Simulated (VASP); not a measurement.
# CaSi15C15 (a cell with a defect) in VASP: notebook, part 2 of 2

VASP 6.6.1.

### 3 Single point, PBE

INCAR

```
ALGO = Normal
EDIFF = 1E-6
ENCUT = 520
GGA = PE
GGA_COMPAT = F
ISIF = 2
ISMEAR = -1
LASPH = T
LCHARG = T
LELF = T
LREAL = Auto
LVHAR = T
LWAVE = F
NBANDS = 86
NELM = 120
PREC = Accurate
SIGMA = 0.01
```

KPOINTS

```
k-points
0
Gamma
  1 1 1
```

POSCAR

```
CaSi15C15
1.0
   -4.3797049987      4.3797049987     -4.3797049987
    4.3797049987      4.3797049987      4.3797049987
    4.3797049987     -4.3797049987     -4.3797049987
Si Ca C
15 1 15
Direct
   -0.0060270285     -0.0065384065      0.7297279429
    0.0073402565      0.2531776570      0.5067491088
    0.0073382390      0.5062620011      0.2536680029
   -0.0060196491      0.7292387375     -0.0060508070
    0.2536936170      0.0068320250      0.5067560205
    0.2536918083      0.5062579062      0.0073169088
    0.2509000323      0.7502487367      0.7507363715
    0.5067753041      0.0068358793      0.2536767594
    0.5067793039      0.2531793686      0.0073186429
    0.4967221746      0.4962159836      0.7505123549
    0.4967193142      0.7500222521      0.4966950626
    0.7297495749     -0.0065496928     -0.0060447315
    0.7507680172      0.2503872498      0.7507445193
    0.7505378821      0.4962147861      0.4967112388
    0.7507622706      0.7502517874      0.2508829145
    0.2011428660      0.2006229330      0.2011134901
    0.0001062567      0.2512867712      0.7574842672
    0.0057437936      0.5039684940      0.5044610273
    0.0000988080      0.7569888044      0.2517743516
    0.2518037384     -0.0004153942      0.7574688864
    0.2519193748      0.2514082571      0.5318698450
    0.2519142904      0.5313833869      0.2518927970
    0.2518092004      0.7569853524      0.0000826526
    0.5044833694      0.0052284054      0.5044602795
    0.5319019068      0.2514089639      0.2518946698
    0.5044834078      0.5039707795      0.0057207663
    0.4981072757      0.7468960190      0.7473811464
    0.7574872024     -0.0004155895      0.2517859754
    0.7574970235      0.2512824111      0.0000816155
    0.7474113516      0.4975993327      0.7473942176
    0.7474098091      0.7468952496      0.4980901144
```

Potentials or basis: VASP PAW PBE potentials, release 64 (Si, Ca_sv, C).

On the command line:

```
$ cat potpaw_PBE.64/Si/POTCAR potpaw_PBE.64/Ca_sv/POTCAR potpaw_PBE.64/C/POTCAR > POTCAR
$ mpirun -np 1 vasp_gam > vasp.out
```

OUTCAR:

```text
EDIFF = 1E-6
   ENCUT = 520
   GGA = PE
   ISIF = 2
   ISMEAR = -1
   LASPH = T
   LREAL = Auto
   NELM = 120
   PREC = Accurate

 ion  position               nearest neighbor table
   1  0.994  0.993  0.730-  31 1.84  17 1.88  20 1.88  16 2.93  15 2.97   5 2.99   2 2.99  14 3.08
                            11 3.08  13 3.10   7 3.10
   2  0.007  0.253  0.507-  21 1.81  18 1.91  28 1.92  17 1.93   1 2.99  10 3.03   5 3.05   7 3.08
                            14 3.10   8 3.10   6 3.10  13 3.10  15 3.12  16 3.12   3 3.14
   3  0.007  0.506  0.254-  22 1.81  18 1.91  29 1.92  19 1.93   4 2.99  11 3.03   6 3.05   7 3.08
                            14 3.10   9 3.10   5 3.10  15 3.10  13 3.12  16 3.12   2 3.14
   4  0.994  0.729  0.994-  30 1.84  23 1.88  19 1.88  16 2.93  13 2.97   6 2.99   3 2.99  14 3.08
                            10 3.08   7 3.10  15 3.10
   5  0.254  0.007  0.507-  21 1.81  24 1.91  19 1.92  20 1.93   1 2.99  10 3.03   2 3.05  13 3.08
                            11 3.10   9 3.10   3 3.10   7 3.10  15 3.12  16 3.12   8 3.14
   6  0.254  0.506  0.007-  22 1.81  26 1.91  17 1.92  23 1.93   4 2.99  11 3.03   3 3.05  15 3.08
                            10 3.10   2 3.10   8 3.10   7 3.10  13 3.12  16 3.12   9 3.14
   7  0.251  0.750  0.751-  18 1.87  20 1.87  23 1.87  27 1.89  12 2.97   3 3.08   2 3.08  10 3.10
                            11 3.10  14 3.10   4 3.10   1 3.10   5 3.10   6 3.10   9 3.12   8 3.12
   8  0.507  0.007  0.254-  25 1.81  24 1.91  23 1.92  28 1.93  12 2.99  14 3.03   9 3.05  13 3.08
                            11 3.10   2 3.10   6 3.10  15 3.10   7 3.12  16 3.12   5 3.14
   9  0.507  0.253  0.007-  25 1.81  26 1.91  20 1.92  29 1.93  12 2.99  14 3.03   8 3.05  15 3.08
                            10 3.10   3 3.10   5 3.10  13 3.10   7 3.12  16 3.12   6 3.14
  10  0.497  0.496  0.751-  21 1.80  26 1.90  27 1.91  30 1.91   2 3.03   5 3.03  12 3.08   4 3.08
                             7 3.10  13 3.10   6 3.10   9 3.10  15 3.10  14 3.14  11 3.14
  11  0.497  0.750  0.497-  22 1.80  24 1.90  27 1.91  31 1.91   6 3.03   3 3.03   1 3.08  12 3.08
                            15 3.10   7 3.10   8 3.10   5 3.10  13 3.10  10 3.14  14 3.14
  12  0.730  0.993  0.994-  27 1.84  28 1.88  29 1.88  16 2.93   7 2.97   8 2.99   9 2.99  10 3.08
                            11 3.08  15 3.10  13 3.10
  13  0.751  0.250  0.751-  24 1.87  17 1.87  29 1.87  30 1.89   4 2.97   8 3.08   5 3.08  14 3.10
                            10 3.10  11 3.10   1 3.10  12 3.10   9 3.10   2 3.10   3 3.12   6 3.12
  14  0.751  0.496  0.497-  25 1.80  18 1.90  31 1.91  30 1.91   8 3.03   9 3.03   4 3.08   1 3.08
[... 227 lines left out ...]
 number of electron     129.9999998 magnetization

 Free energy of the ion-electron system (eV)
  ---------------------------------------------------
  ext. energy  EPLUGINS =         0.00000000
  ---------------------------------------------------
  free energy    TOTEN  =      -220.58100167 eV

  energy without entropy =     -220.58100167  energy(sigma->0) =     -220.58100167

 E-fermi :   8.5294     XC(G=0): -11.2058

 val. band max:        8.1416694487   @ k =   0.0000   0.0000   0.0000
 cond. band min:       9.2799043918   @ k =   0.0000   0.0000   0.0000
 fundamental gap:      1.1382349431
 Fermi energy:         8.5294223538

 k-point     1 :       0.0000    0.0000    0.0000
  band No.  band energies     occupation
      1     -30.6139      2.00000
      2     -11.8879      2.00000
      3     -11.8879      2.00000
      4     -11.8508      2.00000
      5      -7.5190      2.00000
      6      -4.9301      2.00000
[... 69 lines left out ...]
     76      12.8843      0.00000
     77      12.9334      0.00000
 [bands above 77 left out]

------------------------ aborting loop because EDIFF is reached ----------------------------------------

  FORCE on cell =-STRESS in cart. coord.  units (eV):
  Direction    XX          YY          ZZ          XY          YZ          ZX
  --------------------------------------------------------------------------------------
  -------------------------------------------------------------------------------------
  Total       13.6349696     13.6363724     13.6226003      1.9388383     -1.9323382     -1.9316175
  in kB       65.0085063     65.0151949     64.9495322      9.2439506     -9.2129592     -9.2095233
  external PRESSURE =      64.9910778 kB  Pullay stress =       0.0000000 kB

 VOLUME and BASIS-vectors are now :
 -----------------------------------------------------------------------------
  energy-cutoff  :      520.00
  volume of cell :      336.04
      direct lattice vectors                 reciprocal lattice vectors
    -4.379704999  4.379704999 -4.379704999     0.000000000  0.114162940 -0.114162940
     4.379704999  4.379704999  4.379704999     0.114162940  0.114162940  0.000000000
     4.379704999 -4.379704999 -4.379704999     0.114162940  0.000000000 -0.114162940

 POSITION                                       TOTAL-FORCE (eV/Angst)
 -----------------------------------------------------------------------------------
      3.19375      5.50838     -3.19823        -0.221103      0.011903      0.220987
      3.29611     -1.07842     -1.14272         0.178739     -0.046205      0.274283
      3.29613      1.13843      1.07415         0.178451     -0.274618      0.046090
      3.19371      3.19399     -5.51269        -0.220987     -0.222003     -0.011402
      1.13826     -1.07842     -3.30062        -0.275973     -0.045834     -0.177294
      1.13821      3.29631      1.07412        -0.274514      0.179275      0.045688
[... 23 lines left out ...]
      2.17926      2.17941     -4.36747         0.162024      0.162758     -0.060263
      2.17923      4.36313     -2.18374         0.166650      0.061648     -0.161464
 -----------------------------------------------------------------------------------
    total drift:                               -0.010793     -0.005981     -0.004384

  FREE ENERGIE OF THE ION-ELECTRON SYSTEM (eV)
  ---------------------------------------------------
  free  energy   TOTEN  =      -220.5810016718 eV

  energy  without entropy=     -220.5810016718  energy(sigma->0) =     -220.58100167
```

Wall time 1.7 min (1 thread of Intel Xeon 8481C, shared host); peak memory 0.4 GiB.

Results:

```yaml
Free_energy: -220.5810 eV
Pressure: 6.5 GPa
Largest_force: 0.608 eV/Å
Band_gap_on_the_k_mesh: 1.14 eV
```

Forces in eV/Å, atoms in the order of the input:
```
Si  -0.221  0.012  0.221
Si   0.179 -0.046  0.274
Si   0.178 -0.275  0.046
Si  -0.221 -0.222 -0.011
Si  -0.276 -0.046 -0.177
Si  -0.275  0.179  0.046
Si   0.078 -0.169  0.169
Si  -0.047 -0.276 -0.178
Si  -0.046  0.178  0.275
Si   0.174  0.114 -0.175
Si   0.174  0.174 -0.117
Si   0.013 -0.220  0.222
Si  -0.168 -0.169 -0.078
Si   0.113  0.174 -0.174
Si  -0.169  0.078  0.169
Ca   0.351  0.351 -0.350
C    0.165 -0.174  0.093
C   -0.077  0.084 -0.085
C    0.165 -0.094  0.172
C   -0.090 -0.175 -0.165
C   -0.127  0.134  0.127
C   -0.127 -0.127 -0.137
C   -0.094  0.164  0.173
C    0.087  0.086  0.078
C    0.135 -0.128  0.126
C    0.084 -0.077 -0.086
C    0.062  0.167 -0.162
C   -0.175 -0.090 -0.165
C   -0.175  0.166  0.092
C    0.162  0.163 -0.060
C    0.167  0.062 -0.161
```

Stress tensor (GPa, compression positive):
```
 6.50  0.92 -0.92
 0.92  6.50 -0.92
-0.92 -0.92  6.49
```

Caveat: the k points lie up to 1.01 Å⁻¹ apart, too coarse for converged energies, forces and pressures.
